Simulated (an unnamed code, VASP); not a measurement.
# SnPb3Se4 (Pb0.76Sn0.24Se, cubic rock salt): VASP beside the unnamed code

Wanted: the spread between two codes on one cell, functional and k mesh. The cell is invented: As first built, before any earlier steps moved the atoms or strained the cell (in the runner's words): 1x2x2 conventional cells of the PbSe type (32 atoms: 16 Se, 4 Sn, 12 Pb); Pb/Sn share their sites, the best of 600 random draws by like-pair counts in two shells; start lattice by linear mixing of the end members' cells; atoms moved at random by 0.02 A. It may not be a known or stable phase. Of the first pair: The structure shown is the start of the unnamed-code relaxation below; VASP solves that cell, so the two are compared at the walk's first step.

Program: the unnamed code. Level of theory: plane waves, with VASP 6.6.1 beside it; PBEsol. Results are calculated unless marked as measured.

## 1. Set-up

The cell holds 32 atoms: 16 Se, 4 Sn and 12 Pb. Its edges and angles: a = 6.097 Å, b = 12.194 Å, c = 12.194 Å, α = 90.0°, β = 90.0°, γ = 90.0°. It derives from PbSe (PbSe type, space group 225), repeated 1×2×2. As first built, before any earlier steps moved the atoms or strained the cell (in the runner's words): 1x2x2 conventional cells of the PbSe type (32 atoms: 16 Se, 4 Sn, 12 Pb); Pb/Sn share their sites, the best of 600 random draws by like-pair counts in two shells; start lattice by linear mixing of the end members' cells; atoms moved at random by 0.02 A.

## 2. The unnamed code: relaxation, PBEsol

The unnamed code runs on its default PAW (the set named soft_2) files.

The two programs are compared at the cell with which this relaxation starts, whose forces are those of its first step.

The input, input.yaml:

```yaml
crystal:
  lattice:
    - [6.09699, 0.0, 0.0]
    - [0.0, 12.19398, 0.0]
    - [0.0, 0.0, 12.19398]
  atoms:
    - { symbol: Se, position: [0.49126, 0.00099, 0.99959] }
    - { symbol: Se, position: [0.49507, 0.25114, 0.24992] }
    - { symbol: Se, position: [0.00968, 0.99636, 0.24868] }
    - { symbol: Se, position: [0.00016, 0.24937, 0.00107] }
    - { symbol: Se, position: [0.50292, 0.00079, 0.50011] }
    - { symbol: Se, position: [0.49772, 0.2503, 0.75147] }
    - { symbol: Se, position: [0.0004, 0.99656, 0.75277] }
    - { symbol: Se, position: [0.99838, 0.25145, 0.49919] }
    - { symbol: Se, position: [0.50356, 0.49947, 0.00245] }
    - { symbol: Se, position: [0.5043, 0.74895, 0.24522] }
    - { symbol: Se, position: [0.00115, 0.49839, 0.25162] }
    - { symbol: Se, position: [0.00125, 0.7494, 0.99845] }
    - { symbol: Se, position: [0.49723, 0.50242, 0.50159] }
    - { symbol: Se, position: [0.49931, 0.75054, 0.75152] }
    - { symbol: Se, position: [0.99941, 0.49704, 0.75273] }
    - { symbol: Se, position: [0.99896, 0.749, 0.50006] }
    - { symbol: Sn, position: [0.99688, 0.99823, 0.00038] }
    - { symbol: Sn, position: [0.9977, 0.25072, 0.25068] }
    - { symbol: Sn, position: [0.50653, 0.99958, 0.75017] }
    - { symbol: Sn, position: [0.49826, 0.75198, 0.00082] }
    - { symbol: Pb, position: [0.50131, 0.00313, 0.2505] }
    - { symbol: Pb, position: [0.50095, 0.24788, 0.99716] }
    - { symbol: Pb, position: [0.99837, 0.0002, 0.49824] }
    - { symbol: Pb, position: [0.99692, 0.25127, 0.7491] }
    - { symbol: Pb, position: [0.49815, 0.24947, 0.49824] }
    - { symbol: Pb, position: [0.0029, 0.50238, 0.00174] }
    - { symbol: Pb, position: [0.00512, 0.7468, 0.25153] }
    - { symbol: Pb, position: [0.49964, 0.5023, 0.24898] }
    - { symbol: Pb, position: [0.00277, 0.50298, 0.50107] }
    - { symbol: Pb, position: [0.00057, 0.74981, 0.75094] }
    - { symbol: Pb, position: [0.49955, 0.49817, 0.75111] }
    - { symbol: Pb, position: [0.50566, 0.75075, 0.50188] }
kpoints:
  mp_grid: { grid: [3, 2, 2], shift: [0.0, 0.5, 0.5] }
hamiltonian:
  xc: pbesol
scf:
  occupations: { method: fermi_dirac, width: 0.01 }
output:
  forces: true
  stress: true
relax:
  f_tol: 0.02
  max_steps: 45
  cell: { stress_tol: 0.1 }
```

Run with:

```
$ dft run input.yaml --threads 8 --pin off --max-ram 15360MiB --backend cpu --events-out ev --progress --plain --runs-dir out
```

Numbers of over 12 decimals in the logs are rounded to 6 here.

Output:

```text
The last accepted step is kept in <dir> (removed where the run ends without a failure and the disk answers)
Engine: dft, aarch64-unknown-linux-gnu
Pseudopotentials: kind: paw
Pseudopotential: Se, paw, valence charge 16, recommended cutoff 420 eV (normal), Se.paw
Pseudopotential: Sn, paw, valence charge 14, recommended cutoff 420 eV (normal), Sn.paw
Pseudopotential: Pb, paw, valence charge 14, recommended cutoff 420 eV (normal), Pb.paw
Functional definition: PBEsol
  exchange = pbesol_x
  correlation = pbesol_c
Crystal: 32 atoms, lattice volume = 906.581 Å³
Basis set: ecut = 420 eV, 17725 PW (Γ), exchange–correlation on 90×180×180 points (8 copies of the dense FFT grid, shifted against one another)
Bands: 288, of which v1, the nominal top of the filled ones, is band 240 counted from 1 (239 counted from 0)
Symmetry: 1 space group operations
Space group: P1 (ITA 1), of the structure as read, at distance tolerance 9.7e-5 Å
k-points: 6 of 12 (time reversal used)
Non-local potential: Se, projectors of the file, l = 0: 2, l = 1: 2, l = 2: 3, l = 3: 1
Non-local potential: Sn, projectors of the file, l = 0: 2, l = 1: 2, l = 2: 2, l = 3: 2
Non-local potential: Pb, projectors of the file, l = 0: 2, l = 1: 2, l = 2: 2, l = 3: 2
PAW form: soft (Blöchl's): semilocal exchange-correlation on the pseudo side does not see the compensation charge
PAW frozen core: Se, regenerated for the run's functional, and the local potential with it (the file was generated under x = pbe(κ = 0.804, μ = 0.219515), c = pbe(β = 0.066725))
PAW frozen core: Sn, regenerated for the run's functional, and the local potential with it (the file was generated under x = pbe(κ = 0.804, μ = 0.219515), c = pbe(β = 0.066725))
PAW frozen core: Pb, regenerated for the run's functional, and the local potential with it (the file was generated under x = pbe(κ = 0.804, μ = 0.219515), c = pbe(β = 0.066725))
PAW one-centre angular grid: Se, 590 points (default); XC on 64 Gauss nodes
PAW one-centre angular grid: Sn, 590 points (default); XC on 64 Gauss nodes
PAW one-centre angular grid: Pb, 590 points (default); XC on 64 Gauss nodes
Initial density: superposition of atomic densities (neutral atoms: chi_scale 0, normalization atom), corrected by the library's trained network
Initial wavefunctions: pseudopotential atomic-orbital guess
Functional: x = pbesol(κ = 0.804, μ = 0.123457), c = pbesol(β = 0.046)
SCF iter   1: F=—  HF=-251662.644639 eV  |F-HF|=—  |Δ(HF+E_count)|=         —  Δρ=2.75e-3  dr2=1.25e-1  ethr=1.77e-3  ⟨swp⟩=6.0  Hψ=6317  notcnv=0  defer=15
preconditioner: auto → Resta (q_TF=auto, 2.454 Å⁻¹)  ε∞=3.2  [insulator: Δε(μ)=1.335 eV  Ē_g=14.935 eV  σ=0.010 eV  W_gap=1.00  n_scr=232 (ndim 8)  ℏωp=22.1 eV  f_vac=0.019  D(μ)=0.00/eV (n_scr^D=0)  ε∞_Penn≈3.2]
SCF iter   2: F=—  HF=-251662.587825 eV  |F-HF|=—  |Δ(HF+E_count)|=   5.68e-2  Δρ=1.12e-3  dr2=1.32e-2  ethr=2.60e-5  ⟨swp⟩=2.2  Hψ=2435  notcnv=0  defer=254
SCF iter   3: F=—  HF=-251662.584941 eV  |F-HF|=—  |Δ(HF+E_count)|=   2.88e-3  Δρ=3.95e-4  dr2=1.31e-3  ethr=2.75e-6  ⟨swp⟩=2.0  Hψ=2468  notcnv=0  defer=254
SCF iter   4: F=—  HF=-251662.585046 eV  |F-HF|=—  |Δ(HF+E_count)|=   1.05e-4  Δρ=1.56e-4  dr2=1.48e-4  ethr=2.73e-7  ⟨swp⟩=2.0  Hψ=2072  notcnv=0  defer=254
SCF iter   5: F=—  HF=-251662.585101 eV  |F-HF|=—  |Δ(HF+E_count)|=   5.42e-5  Δρ=2.36e-5  dr2=9.71e-6  ethr=3.08e-8  ⟨swp⟩=2.0  Hψ=2914  notcnv=0  defer=254
SCF iter   6: F=—  HF=-251662.585750 eV  |F-HF|=—  |Δ(HF+E_count)|=   6.50e-4  Δρ=1.08e-5  dr2=1.46e-6  ethr=2.02e-9  ⟨swp⟩=2.0  Hψ=2914  notcnv=0  defer=254
SCF iter   7: F=—  HF=-251662.585752 eV  |F-HF|=—  |Δ(HF+E_count)|=   1.08e-6  Δρ=5.13e-6  dr2=8.98e-7  ethr=3.05e-10  ⟨swp⟩=2.0  Hψ=2914  notcnv=0  defer=254
SCF iter   8: F=-251662.585751 eV  HF=-251662.585751 eV  |F-HF|=1.81e-8  |Δ(HF+E_count)|=   2.07e-7  Δρ=1.70e-6  dr2=3.19e-8  ethr=2.08e-11  ⟨swp⟩=3.0  Hψ=7516  notcnv=0
SCF 1 converged in 8 iterations: F = -251662.585751 eV  dr2 = 3.19e-8
  greatest PAW one-centre occupation: 1.000 electrons in one spin orbital (limit 2), on the Se atom at site 11 (counted from 0), in its partial waves of l = 2
relax step   1: F+E_penalty+E_count = -251662.58575131 eV  Δ(F+E_penalty+E_count) = +0.000e0 eV  max|allowed force component| = 2.618e-1 eV/Å  Δτ_max = 0.0000 Å  P = -0.962 GPa  Ω = 906.581 Å³  (8 SCF iters, dr2 threshold 1.00e-7 eV, accepted)
[...]
relax step   3: F+E_penalty+E_count = -251662.75562607 eV  Δ(F+E_penalty+E_count) = -6.998e-2 eV  max|allowed force component| = 1.874e-2 eV/Å  Δτ_max = 0.0483 Å  P = +0.013 GPa  Ω = 889.070 Å³  energy of the carried Pulay correction = +2.066e-3 eV  (6 SCF iters, dr2 threshold 3.20e-6 eV, accepted)
[...]
relax step   4: F+E_penalty+E_count = -251662.75349065 eV  Δ(F+E_penalty+E_count) = +2.135e-3 eV  max|allowed force component| = 1.874e-2 eV/Å  Δτ_max = 0.0000 Å  P = +0.013 GPa  Ω = 889.070 Å³  stress off target by 4.91e-2 GPa  SCF on the basis re-selected at this cell (its energy is not comparable with the rows above)  (6 SCF iters)
basis re-selected at this cell: Δ(F+E_penalty+E_count) = +2.135e-3 eV, ΔP = -0.000 GPa vs the last step (what re-selecting the basis moved, of the pressure what is left beyond the Pulay correction that the steps carried, after the strain that the cell walked since its last selection, with what the two solves' SCF thresholds leave and, on support functions, any second-order correction that the steps lacked; it is no m [...]
SCF converged after 6 iterations
Free energy (F): -251662.753491 eV
Harris-Foulkes:  -251662.753491 eV  (|F-HF|=2.91e-11)
Internal energy: -251662.753491 eV  (E = F + TS)
E sigma→0 (E₀):  -251662.753491 eV
Fermi energy:    9.515773 eV
--- Per-component energies (eV) ---
  E_band       = -6964.453036
  E_kinetic    = 6092.493953
  E_local      = -55229.763647  (includes V_loc(G=0)·N_el)
  E_nonlocal   = -5382.917344
  E_hartree    = 26506.902175
  E_xc         = -5810.180906
  E_vxc        = -3561.709133  (∫ρ·V_xc dr)
  E_paw        = -169176.812201  (= ΣΔE_a)
  E_vpaw       = -1896.352650  (= ΣTr[D̂ρ^β])
  E_aug_tail   = -0.008611  (compensation charges beyond the density's cutoff)
  E_ewald      = -48680.486873
  E_core_change = 18.019965  (= ΣΔE_core)
  E_smearing   = -0.000000  (= −TS)
  E_closure    = -0.000000  (closes the sum)
  Σ components = -251662.753491   (vs F -251662.753491, Δ=0.00e0)
--- Forces (eV/Å), atoms counted from 1 ---
  atom   1  Se     0.00929837     0.00445518     0.00679926
  atom   2  Se     0.00402438     0.00717950    -0.01211829
  atom   3  Se    -0.00826778     0.00034710     0.00105495
  atom   4  Se     0.00324162     0.01368106    -0.01082183
  atom   5  Se    -0.00625473     0.00035775    -0.00967602
  atom   6  Se    -0.00186998    -0.00050507    -0.00997342
  atom   7  Se     0.01439657     0.00914410    -0.00733708
  atom   8  Se     0.00036658     0.00509107     0.00672999
  atom   9  Se    -0.00007013    -0.01068140    -0.00694364
  atom  10  Se     0.00131833     0.00718680     0.01568237
  atom  11  Se    -0.00042077     0.01854606    -0.00326895
  atom  12  Se    -0.00755250     0.00028409     0.00706785
  atom  13  Se     0.00828287    -0.00148099    -0.00515151
  atom  14  Se     0.00262760    -0.01232814     0.00828416
  atom  15  Se     0.00081131     0.00984190    -0.00167900
  atom  16  Se     0.00938816     0.00334890     0.00749985
  atom  17  Sn    -0.01375635     0.00570369     0.00411695
  atom  18  Sn    -0.00573364    -0.01611972    -0.00387012
  atom  19  Sn    -0.00987759     0.01016697     0.00256904
  atom  20  Sn     0.00625208    -0.00182372    -0.01874220
  atom  21  Pb     0.01477819    -0.00760419    -0.00194010
  atom  22  Pb    -0.00186112     0.00176881     0.01021403
  atom  23  Pb     0.00373327    -0.00507549     0.00432316
  atom  24  Pb    -0.00048329    -0.01235987     0.00791003
  atom  25  Pb    -0.00013289     0.00480507     0.00961534
  atom  26  Pb     0.00095492    -0.00695493     0.00727293
  atom  27  Pb    -0.00108293    -0.00314600    -0.00819414
  atom  28  Pb     0.00038455    -0.01413200     0.00825399
  atom  29  Pb    -0.00829695    -0.00338876     0.00240906
  atom  30  Pb    -0.00252462    -0.01467194    -0.01038155
  atom  31  Pb    -0.00100537     0.00141500     0.01089396
  atom  32  Pb    -0.01066809     0.00695095    -0.01059901
  max |Σ_I F_I| component: 1.80e-6 eV/Å
--- Stress (GPa, compression-positive) ---
       -0.044543      -0.001872       0.004974
       -0.001872       0.034171       0.000972
        0.004974       0.000972       0.048754
  P = ⅓ Tr σ = 0.0128 GPa (0.128 kbar)
--- Relaxed structure (3 steps of the walk, 3 accepted, 1 SCFs on fresh bases) ---
  F+E_penalty+E_count = -251662.75349065 eV   max|allowed force component| = 1.874e-2 eV/Å   (the final SCF, on the basis selected at the relaxed cell)
  cell:  # Å, volume = 889.0697 Å³
    - [6.017506, 0.000543873, -0.00102547]
    - [0.00108775, 12.155937, -0.000485858]
    - [-0.00205093, -0.000485858, 12.154326]
  atoms:
    - { symbol: Se, position: [0.498901, -0.00321042, 0.997458] }
    - { symbol: Se, position: [0.499462, 0.249544, 0.250294] }
    - { symbol: Se, position: [0.000192253, 1.002587, 0.247194] }
    - { symbol: Se, position: [0.000179147, 0.246070, 0.00367941] }
    - { symbol: Se, position: [0.500562, -0.000488196, 0.504221] }
    - { symbol: Se, position: [0.500526, 0.246605, 0.750698] }
    - { symbol: Se, position: [-0.0019498, 0.999898, 0.753834] }
    - { symbol: Se, position: [1.000387, 0.249460, 0.496826] }
    - { symbol: Se, position: [0.500394, 0.503567, 5.304089174914696e-5] }
    - { symbol: Se, position: [0.500206, 0.749927, 0.246460] }
    - { symbol: Se, position: [0.000337719, 0.495706, 0.249942] }
    - { symbol: Se, position: [0.00109228, 0.752833, 1.000368] }
    - { symbol: Se, position: [0.500092, 0.499921, 0.500394] }
    - { symbol: Se, position: [0.500208, 0.753393, 0.753194] }
    - { symbol: Se, position: [1.000435, 0.499493, 0.750320] }
    - { symbol: Se, position: [1.000040, 0.749859, 0.499917] }
    - { symbol: Sn, position: [1.001771, 0.999680, -8.658180506647287e-5] }
    - { symbol: Sn, position: [1.000988, 0.250381, 0.249753] }
    - { symbol: Sn, position: [0.501390, 0.999429, 0.751291] }
    - { symbol: Sn, position: [0.500016, 0.751081, 0.00108347] }
    - { symbol: Pb, position: [0.499572, 0.000634467, 0.250011] }
    - { symbol: Pb, position: [0.500577, 0.249532, 1.000092] }
    - { symbol: Pb, position: [1.000528, 0.000294242, 0.500336] }
    - { symbol: Pb, position: [1.000801, 0.249787, 0.750076] }
    - { symbol: Pb, position: [0.500629, 0.249470, 0.499727] }
    - { symbol: Pb, position: [0.000584596, 0.500441, -4.873728636097501e-5] }
    - { symbol: Pb, position: [0.000413404, 0.750599, 0.250028] }
    - { symbol: Pb, position: [0.500428, 0.500194, 0.249529] }
    - { symbol: Pb, position: [0.000896105, 0.499886, 0.499789] }
    - { symbol: Pb, position: [0.000640927, 0.751177, 0.751316] }
    - { symbol: Pb, position: [0.500787, 0.500118, 0.750062] }
    - { symbol: Pb, position: [0.500953, 0.749951, 0.501170] }
```

It took 2.5 min on 8 threads of Arm Neoverse V2, shared host; peak memory 6.6 GiB.

[end of part 1 of 2]

[Lines on the potential files, build, host, timing and source positions are cut from VASP's logs without a mark.]

[Logs are printed without paths, hosts, clocks, repeated set-up lines and the standing remarks that a program may print on its own settings, such as how far it seeks lower states.]

[Hosts, paths, dates, database ids (printed as entryN), source tags and the programs' standing remarks are cut or masked in the printed files.]

[VASP runs that did not converge can be left out without a line of their own.]
